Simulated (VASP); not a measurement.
# Lu3Al (Pm-3m) in VASP: further runs

Lu3Al is run at these levels: r2SCAN; tasks: single point.

Program: VASP 6.6.1. These are calculated values, not measurements. Logs are shortened: lines on timing, memory, paths and dates and some standing lists are left out, and cuts for length are marked.

**1. The cell of the first run**

It takes space group Pm-3m (No. 221, cubic). Conventional cell: a = 4.665 Å, b = 4.665 Å, c = 4.665 Å, α = 90.00°, β = 90.00°, γ = 90.00°. Within 4.3 Å of Lu (site symmetry 4/mmm) lie 8 Lu at 3.30 Å and 4 Al at 3.30 Å. Al (site symmetry m-3m) has 12 Lu at 3.30 Å within 4.3 Å.

**2. Single point, r2SCAN**

POSCAR reads:

```
Lu3Al
1.0
    4.6647876844      0.0000000000      0.0000000000
    0.0000000000      4.6647876844      0.0000000000
    0.0000000000      0.0000000000      4.6647876844
Lu Al
3 1
Direct
    0.0000000000      0.5000000000      0.5000000000
    0.5000000000      0.0000000000      0.5000000000
    0.5000000000      0.5000000000      0.0000000000
    0.0000000000      0.0000000000      0.0000000000
```

INCAR.step1 reads:

```
  PREC = Accurate
  ENCUT = 520
  ISMEAR = -1
  SIGMA = 0.1
  LREAL = False
  LASPH = True
  NELM = 100
  NBANDS = 47
  GGA = PE
  ALGO = Normal
  EDIFF = 1E-4
  LWAVE = True
  LCHARG = False
```

INCAR.step2 reads:

```
  PREC = Accurate
  ENCUT = 520
  EDIFF = 1E-7
  ISMEAR = -1
  SIGMA = 0.1
  LREAL = False
  LASPH = True
  NELM = 100
  ALGO = Normal
  ISIF = 2
  LWAVE = False
  LCHARG = False
  METAGGA = R2SCAN
  LMIXTAU = True
  NBANDS = 47
  ISTART = 1
```

KPOINTS reads:

```
Automatic mesh
0
Gamma
  5 5 5
```

Potentials or basis: VASP PAW PBE potentials, release 64 (Lu, Al).

On the command line:

```bash
$ cat potpaw_PBE.64/Lu/POTCAR potpaw_PBE.64/Al/POTCAR > POTCAR
$ cp INCAR.step1 INCAR
$ mpirun -np 1 vasp_std > vasp.out
$ cp INCAR.step2 INCAR
$ mpirun -np 1 vasp_std > vasp.out
```

OUTCAR:

```text
PREC = Accurate
   ENCUT = 520
   EDIFF = 1E-7
   ISMEAR = -1
   LREAL = False
   LASPH = True
   NELM = 100
   ISIF = 2
   METAGGA = R2SCAN
   ISTART = 1

 ion  position               nearest neighbor table
   1  0.000  0.500  0.500-   2 3.30   3 3.30   4 3.30   3 3.30   4 3.30   2 3.30   4 3.30   4 3.30
                             2 3.30   3 3.30   3 3.30   2 3.30
   2  0.500  0.000  0.500-   1 3.30   3 3.30   4 3.30   3 3.30   4 3.30   1 3.30   3 3.30   3 3.30
                             1 3.30   4 3.30   4 3.30   1 3.30
   3  0.500  0.500  0.000-   1 3.30   2 3.30   4 3.30   1 3.30   2 3.30   2 3.30   4 3.30   2 3.30
                             1 3.30   4 3.30   1 3.30   4 3.30
   4  0.000  0.000  0.000-   1 3.30   2 3.30   3 3.30   1 3.30   2 3.30   1 3.30   3 3.30   1 3.30
                             2 3.30   3 3.30   2 3.30   3 3.30

  LATTYP: Found a simple cubic cell.
 ALAT       =     4.6647876844

  Lattice vectors:

 A1 = (   4.6647876844,   0.0000000000,   0.0000000000)
 A2 = (   0.0000000000,   4.6647876844,   0.0000000000)
 A3 = (   0.0000000000,   0.0000000000,   4.6647876844)

Analysis of symmetry for initial positions (statically):
=====================================================================
 Subroutine PRICEL returns:
 Original cell was already a primitive cell.

 Routine SETGRP: Setting up the symmetry group for a
 simple cubic supercell.

 Subroutine GETGRP returns: Found 48 space group operations
 (whereof 48 operations were pure point group operations)
 out of a pool of 48 trial point group operations.

The static configuration has the point symmetry O_h .

Analysis of symmetry for dynamics (positions and initial velocities):
=====================================================================
 Subroutine PRICEL returns:
 Original cell was already a primitive cell.

 Routine SETGRP: Setting up the symmetry group for a
 simple cubic supercell.

 Subroutine GETGRP returns: Found 48 space group operations
 (whereof 48 operations were pure point group operations)
 out of a pool of 48 trial point group operations.

The dynamic configuration has the point symmetry O_h .

 Subroutine INISYM returns: Found 48 space group operations
 (whereof 48 operations are pure point group operations),
 and found     1 'primitive' translations

----------------------------------------------------------------------------------------

                                     Primitive cell

  volume of cell :     101.5069

  direct lattice vectors                    reciprocal lattice vectors
     4.664787684  0.000000000  0.000000000     0.214372029  0.000000000  0.000000000
     0.000000000  4.664787684  0.000000000     0.000000000  0.214372029  0.000000000
     0.000000000  0.000000000  4.664787684     0.000000000  0.000000000  0.214372029

  length of vectors
     4.664787684  4.664787684  4.664787684     0.214372029  0.214372029  0.214372029

  position of ions in fractional coordinates (direct lattice)
     0.000000000  0.500000000  0.500000000
     0.500000000  0.000000000  0.500000000
     0.500000000  0.500000000  0.000000000
     0.000000000  0.000000000  0.000000000

  ion indices of the primitive-cell ions
   primitive index   ion index
                 1           1
                 2           2
                 3           3
                 4           4

----------------------------------------------------------------------------------------

 KPOINTS: Automatic mesh

Automatic generation of k-mesh.
 Grid dimensions read from file:
 generate k-points for:    5    5    5

 Generating k-lattice:

  Cartesian coordinates                     Fractional coordinates (reciprocal lattice)
     0.042874406  0.000000000  0.000000000     0.200000000  0.000000000  0.000000000
     0.000000000  0.042874406  0.000000000     0.000000000  0.200000000  0.000000000
     0.000000000  0.000000000  0.042874406     0.000000000  0.000000000  0.200000000

  Length of vectors
     0.042874406  0.042874406  0.042874406

  Shift w.r.t. Gamma in fractional coordinates (k-lattice)
     0.000000000  0.000000000  0.000000000

 Subroutine IBZKPT returns following result:
 ===========================================

 Found     10 irreducible k-points:

 Following reciprocal coordinates:
            Coordinates               Weight
  0.000000  0.000000  0.000000      1.000000
  0.200000  0.000000  0.000000      6.000000
  0.400000  0.000000  0.000000      6.000000
  0.200000  0.200000  0.000000     12.000000
  0.400000  0.200000  0.000000     24.000000
  0.400000  0.400000  0.000000     12.000000
  0.200000  0.200000  0.200000      8.000000
  0.400000  0.200000  0.200000     24.000000
  0.400000  0.400000  0.200000     24.000000
  0.400000  0.400000  0.400000      8.000000
   k-points           NKPTS =     10   k-points in BZ     NKDIM =     10   number of bands    NBANDS=     47
   number of dos      NEDOS =    301   number of ions     NIONS =      4
   total plane-waves  NPLWV =  46656
   dimension x,y,z NGX =    36 NGY =   36 NGZ =   36
   dimension x,y,z NGXF=    72 NGYF=   72 NGZF=   72
   ions per type =               3   1
   NGX,Y,Z   is equivalent  to a cutoff of  12.83, 12.83, 12.83 a.u.
   NGXF,Y,Z  is equivalent  to a cutoff of  25.66, 25.66, 25.66 a.u.
 SYSTEM =  unknown system
   PREC   = accura    normal or accurate (medium, high low for compatibility)
   ISTART =      1    job   : 0-new  1-cont  2-samecut
   ICHARG =      0    charge: 1-file 2-atom 10-const
   ISPIN  =      1    spin polarized calculation?
   LNONCOLLINEAR =      F non collinear calculations
   LSORBIT =      F    spin-orbit coupling
   LASPH  =      T    aspherical Exc in radial PAW
   ENCUT  =  520.0 eV  38.22 Ry    6.18 a.u.   8.67  8.67  8.67*2*pi/ulx,y,z
   NELM   =    100;   NELMIN=  2; NELMDL=  0     # of ELM steps
   EDIFF  = 0.1E-06   stopping-criterion for ELM
   LREAL  =      F    real-space projection
   EDIFFG = 0.1E-05   stopping-criterion for IOM
   NSW    =      0    number of steps for IOM
   IBRION =     -1    ionic relax: 0-MD 1-quasi-New 2-CG
   NFREE  =      0    steps in history (QN), initial steepest desc. (CG)
   ISIF   =      2    stress and relaxation
   ISYM   =      2    0-nonsym 1-usesym 2-fastsym
   POTIM  = 0.5000    time-step for ionic-motion
   TEBEG  =    0.0;   TEEND  =   0.0 temperature during run
   PSTRESS=    0.0 pullay stress
   NELECT =      78.0000    total number of electrons
   NUPDOWN=      -1.0000    fix difference up-down
   EMIN   =  10.00;   EMAX   =-10.00  energy-range for DOS
   EFERMI =   0.00;   METHOD = LEGACY
   ISMEAR =    -1;   SIGMA  =   0.10  broadening in eV -4-tet -1-fermi 0-gaus
   EFERMI_NEDOS =   21; number of points for ismear=-14 and -15
   IALGO  =     38    algorithm
   IMIX   =      4    mixing-type and parameters
     AMIX     =   0.40;   BMIX     =  1.00
     AMIX_MAG =   1.60;   BMIX_MAG =  1.00
  volume/ion in A,a.u.               =      25.38       171.25
  Fermi-wavevector in a.u.,A,eV,Ry     =   1.499482  2.833609 30.591954  2.248445
  Thomas-Fermi vector in A             =   2.611106
   LORBIT       =      0    0 simple, 1 ext, 2 COOP (PROOUT), +10 PAW based schemes
   METAGGA = R2SCAN    functional components
   LHFCALC =     F    Hartree Fock is set to
   AEXX    =    0.0000 exact exchange contribution
   IVDW    =     0    specifies the selected vdW correction
   LEPSILON=     F    determine dielectric tensor
   LRPA    =     F    only Hartree local field effects (RPA)
 non-spin polarized calculation
  energy-cutoff  :      520.00
  volume of cell :      101.51
 maximum number of plane-waves:      2777
 NGX is ok and might be reduce to    36
   NGX = 17   NGY = 17   NGZ = 17

 number of electron      78.0000001 magnetization

 Free energy of the ion-electron system (eV)
  ---------------------------------------------------
  ext. energy  EPLUGINS =         0.00000000
  ---------------------------------------------------
  free energy    TOTEN  =      -121.78016231 eV

  energy without entropy =     -121.64304526  energy(sigma->0) =     -121.71160379

 E-fermi :   3.2035     XC(G=0): -11.5996

 val. band max:        3.1817126278   @ k =   0.2000   0.2000   0.2000
 cond. band min:       3.2124959194   @ k =   0.4000   0.4000   0.2000
 fundamental gap:      0.0307832916
 Fermi energy:         3.2035341312

 k-point     1 :       0.0000    0.0000    0.0000
  band No.  band energies     occupation
      1     -54.8128      2.00000
      2     -54.7549      2.00000
      3     -54.7549      2.00000
      4     -25.0786      2.00000
      5     -25.0786      2.00000
      6     -25.0786      2.00000
[... 39 lines left out ...]
     46       6.9278      0.00000
     47       8.1449      0.00000

 k-point     2 :       0.2000    0.0000    0.0000
  band No.  band energies     occupation
      1     -54.8079      2.00000
      2     -54.7597      2.00000
      3     -54.7548      2.00000
      4     -25.0514      2.00000
      5     -25.0514      2.00000
      6     -25.0357      2.00000
[... 39 lines left out ...]
     46       7.2253      0.00000
     47       7.5382      0.00000

 k-point     3 :       0.4000    0.0000    0.0000
  band No.  band energies     occupation
      1     -54.7966      2.00000
      2     -54.7709      2.00000
      3     -54.7548      2.00000
      4     -24.9954      2.00000
      5     -24.9954      2.00000
      6     -24.9178      2.00000
[... 39 lines left out ...]
     46       6.9974      0.00000
     47       6.9974      0.00000

 k-point     4 :       0.2000    0.2000    0.0000
  band No.  band energies     occupation
      1     -54.8034      2.00000
      2     -54.7615      2.00000
      3     -54.7574      2.00000
      4     -25.0710      2.00000
      5     -25.0232      2.00000
      6     -24.9614      2.00000
[... 239 lines left out ...]
     46       6.9921      0.00000
     47       7.2520      0.00000

 k-point     9 :       0.4000    0.4000    0.2000
  band No.  band energies     occupation
      1     -54.7818      2.00000
      2     -54.7721      2.00000
      3     -54.7680      2.00000
      4     -25.1530      2.00000
      5     -24.9924      2.00000
      6     -24.9153      2.00000
[... 39 lines left out ...]
     46       6.5514      0.00000
     47       6.8335      0.00000

 k-point    10 :       0.4000    0.4000    0.4000
  band No.  band energies     occupation
      1     -54.7776      2.00000
      2     -54.7721      2.00000
      3     -54.7721      2.00000
      4     -25.2427      2.00000
      5     -24.9945      2.00000
      6     -24.9899      2.00000
[... 39 lines left out ...]
     46       6.6457      0.00000
     47       6.6457      0.00000

------------------------ aborting loop because EDIFF is reached ----------------------------------------

  FORCE on cell =-STRESS in cart. coord.  units (eV):
  Direction    XX          YY          ZZ          XY          YZ          ZX
  --------------------------------------------------------------------------------------
  -------------------------------------------------------------------------------------
  Total       -0.6913051     -0.6913051     -0.6913051     -0.0000000      0.0000000     -0.0000000
  in kB      -10.9115054    -10.9115054    -10.9115054     -0.0000000      0.0000000     -0.0000000
  external PRESSURE =     -10.9115054 kB  Pullay stress =       0.0000000 kB

 VOLUME and BASIS-vectors are now :
 -----------------------------------------------------------------------------
  energy-cutoff  :      520.00
  volume of cell :      101.51
      direct lattice vectors                 reciprocal lattice vectors
     4.664787684  0.000000000  0.000000000     0.214372029  0.000000000  0.000000000
     0.000000000  4.664787684  0.000000000     0.000000000  0.214372029  0.000000000
     0.000000000  0.000000000  4.664787684     0.000000000  0.000000000  0.214372029

 POSITION                                       TOTAL-FORCE (eV/Angst)
 -----------------------------------------------------------------------------------
      0.00000      2.33239      2.33239         0.000000      0.000000      0.000000
      2.33239      0.00000      2.33239         0.000000      0.000000      0.000000
      2.33239      2.33239      0.00000         0.000000      0.000000      0.000000
      0.00000      0.00000      0.00000         0.000000      0.000000      0.000000
 -----------------------------------------------------------------------------------
    total drift:                                0.000000      0.000000      0.000000

  FREE ENERGIE OF THE ION-ELECTRON SYSTEM (eV)
  ---------------------------------------------------
  free  energy   TOTEN  =      -121.7801623137 eV

  energy  without entropy=     -121.6430452637  energy(sigma->0) =     -121.71160379
```

Wall time 2.8 min (1 thread of AMD EPYC 9R45 (Zen 5), shared host); peak memory 0.21 GiB.

What came out:

| Item | Value |
| --- | --- |
| Free energy | -121.7802 eV |
| Pressure | -1.1 GPa |
| Band gap on the k mesh | zero (bands 39 and 40 overlap by 0.98 eV) |

Caveat: the PAW data sets were made with another functional, which shifts forces and pressure a little; spin-orbit coupling is left out, which moves the levels of the heavy elements.

[end of part 1 of 2]

The gap in the log of VASP goes by the Fermi energy; the results here count the filled bands.